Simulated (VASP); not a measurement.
# MnIr (P4/mmm) in VASP: single point with PBEsol

Aim: the single point of MnIr with PBEsol.

All numbers are computed with VASP 6.6.1; they aren't measurements. Logs are shortened: lines on timing, memory, paths and dates and some standing lists are left out, and cuts for length are marked.

### 1 The cell of the first run

It takes space group P4/mmm (No. 123, tetragonal). The conventional cell has a = 2.726 Å, b = 2.726 Å, c = 3.643 Å, α = 90.00°, β = 90.00°, γ = 90.00°. Mn (site symmetry 4/mmm) has 8 Ir at 2.65 Å and 4 Mn at 2.73 Å within 3.5 Å. Within 3.5 Å of Ir (site symmetry 4/mmm) lie 8 Mn at 2.65 Å and 4 Ir at 2.73 Å.

### 2 Single point, PBEsol, collinear spin, ferromagnetic start

The input, INCAR:

```
SYSTEM = MnIr
  PREC = Accurate
  ENCUT = 520
  EDIFF = 1E-7
  ISMEAR = -1
  SIGMA = 0.03
  LREAL = .FALSE.
  LASPH = .TRUE.
  NELM = 150
  ALGO = Normal
  ISIF = 2
  LWAVE = .FALSE.
  LCHARG = .FALSE.
  ISPIN = 2
  MAGMOM = 2.17 0
  LORBIT = 11
  NUPDOWN = 2.17
  LMAXMIX = 4
  GGA = PS
  NBANDS = 22
```

The input, KPOINTS:

```
Automatic mesh
0
G
  14 14 11
  0 0 0
```

The input, POSCAR:

```
MnIr
1.0
    2.7258966415      0.0000000000      0.0000000000
    0.0000000000      2.7258966415      0.0000000000
    0.0000000000      0.0000000000      3.6430000000
Mn Ir
1 1
Direct
    0.5000000000      0.5000000000      0.5000000000
    0.0000000000      0.0000000000      0.0000000000
```

Potentials or basis: VASP PAW PBE potentials, release 64 (Mn_pv, Ir).

The run is started by

```
> cat potpaw_PBE.64/Mn_pv/POTCAR potpaw_PBE.64/Ir/POTCAR > POTCAR
> mpirun -np 1 vasp_std > vasp.out
```

OUTCAR:

```text
SYSTEM = MnIr
   PREC = Accurate
   ENCUT = 520
   EDIFF = 1E-7
   ISMEAR = -1
   LREAL = .FALSE.
   LASPH = .TRUE.
   NELM = 150
   ISIF = 2
   ISPIN = 2
   LORBIT = 11
   NUPDOWN = 2.17
   GGA = PS

 ion  position               nearest neighbor table
   1  0.500  0.500  0.500-   2 2.65   2 2.65   2 2.65   2 2.65   2 2.65   2 2.65   2 2.65   2 2.65

   2  0.000  0.000  0.000-   1 2.65   1 2.65   1 2.65   1 2.65   1 2.65   1 2.65   1 2.65   1 2.65

  LATTYP: Found a simple tetragonal cell.
 ALAT       =     2.7258966415
 C/A-ratio  =     1.3364409877

  Lattice vectors:

 A1 = (   2.7258966415,   0.0000000000,   0.0000000000)
 A2 = (   0.0000000000,   2.7258966415,   0.0000000000)
 A3 = (   0.0000000000,   0.0000000000,   3.6430000000)

Analysis of symmetry for initial positions (statically):
=====================================================================
 Subroutine PRICEL returns:
 Original cell was already a primitive cell.

 Routine SETGRP: Setting up the symmetry group for a
 simple tetragonal supercell.

 Subroutine GETGRP returns: Found 16 space group operations
 (whereof 16 operations were pure point group operations)
 out of a pool of 16 trial point group operations.

The static configuration has the point symmetry D_4h.

Analysis of symmetry for dynamics (positions and initial velocities):
=====================================================================
 Subroutine PRICEL returns:
 Original cell was already a primitive cell.

 Routine SETGRP: Setting up the symmetry group for a
 simple tetragonal supercell.

 Subroutine GETGRP returns: Found 16 space group operations
 (whereof 16 operations were pure point group operations)
 out of a pool of 16 trial point group operations.

The dynamic configuration has the point symmetry D_4h.

Analysis of structural, dynamic, and magnetic symmetry:
=====================================================================
 Subroutine PRICEL returns:
 Original cell was already a primitive cell.

 Routine SETGRP: Setting up the symmetry group for a
 simple tetragonal supercell.

 Subroutine GETGRP returns: Found 16 space group operations
 (whereof 16 operations were pure point group operations)
 out of a pool of 16 trial point group operations.

The overall configuration has the point symmetry D_4h.

 Subroutine INISYM returns: Found 16 space group operations
 (whereof 16 operations are pure point group operations),
 and found     1 'primitive' translations

----------------------------------------------------------------------------------------

                                     Primitive cell

  volume of cell :      27.0694

  direct lattice vectors                    reciprocal lattice vectors
     2.725896641  0.000000000  0.000000000     0.366851767  0.000000000  0.000000000
     0.000000000  2.725896641  0.000000000     0.000000000  0.366851767  0.000000000
     0.000000000  0.000000000  3.643000000     0.000000000  0.000000000  0.274499039

  length of vectors
     2.725896641  2.725896641  3.643000000     0.366851767  0.366851767  0.274499039

  position of ions in fractional coordinates (direct lattice)
     0.500000000  0.500000000  0.500000000
     0.000000000  0.000000000  0.000000000

  ion indices of the primitive-cell ions
   primitive index   ion index
                 1           1
                 2           2

----------------------------------------------------------------------------------------

 KPOINTS: Automatic mesh

Automatic generation of k-mesh.
 Grid dimensions read from file:
 generate k-points for:   14   14   11

 Generating k-lattice:

  Cartesian coordinates                     Fractional coordinates (reciprocal lattice)
     0.026203698  0.000000000  0.000000000     0.071428571  0.000000000  0.000000000
     0.000000000  0.026203698  0.000000000     0.000000000  0.071428571  0.000000000
     0.000000000  0.000000000  0.024954458     0.000000000  0.000000000  0.090909091

  Length of vectors
     0.026203698  0.026203698  0.024954458

  Shift w.r.t. Gamma in fractional coordinates (k-lattice)
     0.000000000  0.000000000  0.000000000

 Subroutine IBZKPT returns following result:
 ===========================================

 Found    216 irreducible k-points:

 Following reciprocal coordinates:
            Coordinates               Weight
  0.000000  0.000000  0.000000      1.000000
  0.071429  0.000000  0.000000      4.000000
  0.142857  0.000000  0.000000      4.000000
  0.214286  0.000000  0.000000      4.000000
  0.285714  0.000000  0.000000      4.000000
  0.357143  0.000000  0.000000      4.000000
[... 16 lines left out ...]
  0.285714  0.214286  0.000000      8.000000
  0.357143  0.214286  0.000000      8.000000
 [... further k-points ...]
   k-points           NKPTS =    216   k-points in BZ     NKDIM =    216   number of bands    NBANDS=     22
   number of dos      NEDOS =    301   number of ions     NIONS =      2
   total plane-waves  NPLWV =  11200
   dimension x,y,z NGX =    20 NGY =   20 NGZ =   28
   dimension x,y,z NGXF=    40 NGYF=   40 NGZF=   56
   ions per type =               1   1
   NGX,Y,Z   is equivalent  to a cutoff of  12.20, 12.20, 12.78 a.u.
   NGXF,Y,Z  is equivalent  to a cutoff of  24.40, 24.40, 25.56 a.u.
 SYSTEM =  MnIr
   PREC   = accura    normal or accurate (medium, high low for compatibility)
   ISTART =      0    job   : 0-new  1-cont  2-samecut
   ICHARG =      2    charge: 1-file 2-atom 10-const
   ISPIN  =      2    spin polarized calculation?
   LNONCOLLINEAR =      F non collinear calculations
   LSORBIT =      F    spin-orbit coupling
   LASPH  =      T    aspherical Exc in radial PAW
   ENCUT  =  520.0 eV  38.22 Ry    6.18 a.u.   5.07  5.07  6.77*2*pi/ulx,y,z
   NELM   =    150;   NELMIN=  2; NELMDL= -5     # of ELM steps
   EDIFF  = 0.1E-06   stopping-criterion for ELM
   LREAL  =      F    real-space projection
   EDIFFG = 0.1E-05   stopping-criterion for IOM
   NSW    =      0    number of steps for IOM
   IBRION =     -1    ionic relax: 0-MD 1-quasi-New 2-CG
   NFREE  =      0    steps in history (QN), initial steepest desc. (CG)
   ISIF   =      2    stress and relaxation
   ISYM   =      2    0-nonsym 1-usesym 2-fastsym
   POTIM  = 0.5000    time-step for ionic-motion
   TEBEG  =    0.0;   TEEND  =   0.0 temperature during run
   PSTRESS=    0.0 pullay stress
   NELECT =      22.0000    total number of electrons
   NUPDOWN=       2.1700    fix difference up-down
   EMIN   =  10.00;   EMAX   =-10.00  energy-range for DOS
   EFERMI =   0.00;   METHOD = LEGACY
   ISMEAR =    -1;   SIGMA  =   0.03  broadening in eV -4-tet -1-fermi 0-gaus
   EFERMI_NEDOS =   21; number of points for ismear=-14 and -15
   IALGO  =     38    algorithm
   IMIX   =      4    mixing-type and parameters
     AMIX     =   0.40;   BMIX     =  1.00
     AMIX_MAG =   1.60;   BMIX_MAG =  1.00
  volume/ion in A,a.u.               =      13.53        91.34
  Fermi-wavevector in a.u.,A,eV,Ry     =   1.527764  2.887056 31.756873  2.334064
  Thomas-Fermi vector in A             =   2.635616
   LORBIT       =     11    0 simple, 1 ext, 2 COOP (PROOUT), +10 PAW based schemes
   GGA     = PS    functional components
   LHFCALC =     F    Hartree Fock is set to
   AEXX    =    0.0000 exact exchange contribution
   IVDW    =     0    specifies the selected vdW correction
   LEPSILON=     F    determine dielectric tensor
   LRPA    =     F    only Hartree local field effects (RPA)
 spin polarized calculation
  energy-cutoff  :      520.00
  volume of cell :       27.07
 maximum number of plane-waves:       744
   NGX = 11   NGY = 11   NGZ = 13

 number of electron      21.9999997 magnetization       2.1699997

 Free energy of the ion-electron system (eV)
  ---------------------------------------------------
  ext. energy  EPLUGINS =         0.00000000
  ---------------------------------------------------
  free energy    TOTEN  =       -19.65270259 eV

  energy without entropy =      -19.64239027  energy(sigma->0) =      -19.64754643

 E-fermi :   9.0409     XC(G=0): -13.6074

 val. band max:        9.0922621246   @ k =   0.2857   0.2857   0.0909
 cond. band min:       9.0416017634   @ k =   0.4286   0.0714   0.3636
 fundamental gap:     -0.0506603612
 Fermi energy:         9.0931439876

 spin component 1

 k-point     1 :       0.0000    0.0000    0.0000
  band No.  band energies     occupation
      1     -40.0722      1.00000
      2     -39.8755      1.00000
      3     -39.8755      1.00000
      4      -0.4627      1.00000
      5       2.9329      1.00000
      6       3.2185      1.00000
[... 14 lines left out ...]
     21      29.4902      0.00000
     22      30.6995      0.00000
[... 552 lines left out ...]
  band No.  band energies     occupation
      1     -40.0578      1.00000
      2     -39.9947      1.00000
      3     -39.9240      1.00000
      4       2.9479      1.00000
      5       4.2383      1.00000
      6       4.6699      1.00000
[... 14 lines left out ...]
     21      26.5382      0.00000
     22      30.6544      0.00000

 [... further k-points ...]

 spin component 2

 k-point     1 :       0.0000    0.0000    0.0000
  band No.  band energies     occupation
      1     -37.6483      1.00000
      2     -37.4756      1.00000
      3     -37.4756      1.00000
      4      -0.2922      1.00000
      5       3.3709      1.00000
      6       3.3954      1.00000
[... 14 lines left out ...]
     21      29.9998      0.00000
     22      30.8472      0.00000
[... 552 lines left out ...]
  band No.  band energies     occupation
      1     -37.6319      1.00000
      2     -37.6063      1.00000
      3     -37.5286      1.00000
      4       3.1989      1.00000
      5       4.6737      1.00000
      6       4.9554      1.00000
[... 14 lines left out ...]
     21      26.9010      0.00000
     22      30.8590      0.00000

 [... further k-points ...]

------------------------ aborting loop because EDIFF is reached ----------------------------------------

  FORCE on cell =-STRESS in cart. coord.  units (eV):
  Direction    XX          YY          ZZ          XY          YZ          ZX
  --------------------------------------------------------------------------------------
  -------------------------------------------------------------------------------------
  Total       -2.4810565     -2.4810565     -2.3931045      0.0000000      0.0000000     -0.0000000
  in kB     -146.8484265   -146.8484265   -141.6427332      0.0000000      0.0000000     -0.0000000
  external PRESSURE =    -145.1131954 kB  Pullay stress =       0.0000000 kB

 VOLUME and BASIS-vectors are now :
 -----------------------------------------------------------------------------
  energy-cutoff  :      520.00
  volume of cell :       27.07
      direct lattice vectors                 reciprocal lattice vectors
     2.725896641  0.000000000  0.000000000     0.366851767  0.000000000  0.000000000
     0.000000000  2.725896641  0.000000000     0.000000000  0.366851767  0.000000000
     0.000000000  0.000000000  3.643000000     0.000000000  0.000000000  0.274499039

 POSITION                                       TOTAL-FORCE (eV/Angst)
 -----------------------------------------------------------------------------------
      1.36295      1.36295      1.82150         0.000000      0.000000      0.000000
      0.00000      0.00000      0.00000         0.000000      0.000000      0.000000
 -----------------------------------------------------------------------------------
    total drift:                               -0.000000      0.000000      0.000000

  FREE ENERGIE OF THE ION-ELECTRON SYSTEM (eV)
  ---------------------------------------------------
  free  energy   TOTEN  =       -19.6527025890 eV

  energy  without entropy=      -19.6423902682  energy(sigma->0) =      -19.64754643

 total charge

# of ion       s       p       d       tot
------------------------------------------
    1        0.343   6.326   5.023  11.692
    2        0.711   0.691   6.947   8.349
--------------------------------------------------
tot          1.054   7.017  11.970  20.041

 magnetization (x)

# of ion       s       p       d       tot
------------------------------------------
    1        0.007   0.015   2.240   2.262
    2       -0.024  -0.036  -0.097  -0.157
--------------------------------------------------
tot         -0.017  -0.021   2.142   2.105
```

It took 2.8 min on 1 thread of Intel Xeon Platinum 8259CL at 2.50GHz (Skylake/Cascade Lake), shared host; peak memory 0.3 GiB.

Results:

| Quantity | Value |
| --- | --- |
| Free energy | -19.6527 eV |
| Pressure | -14.5 GPa |
| Net moment | 2.17 μB per cell |
| Site moments | Mn +2.26; Ir -0.16 μB |
| Valence electrons inside the program's atomic spheres | Mn 11.69; Ir 8.35 |

Caveat: the cell stands under tension; the PAW data sets were made with another functional, which shifts forces and pressure a little; spin-orbit coupling is left out, which moves the levels of the heavy elements; the total moment is fixed, so each spin has its own Fermi level and the state may be an excited one.
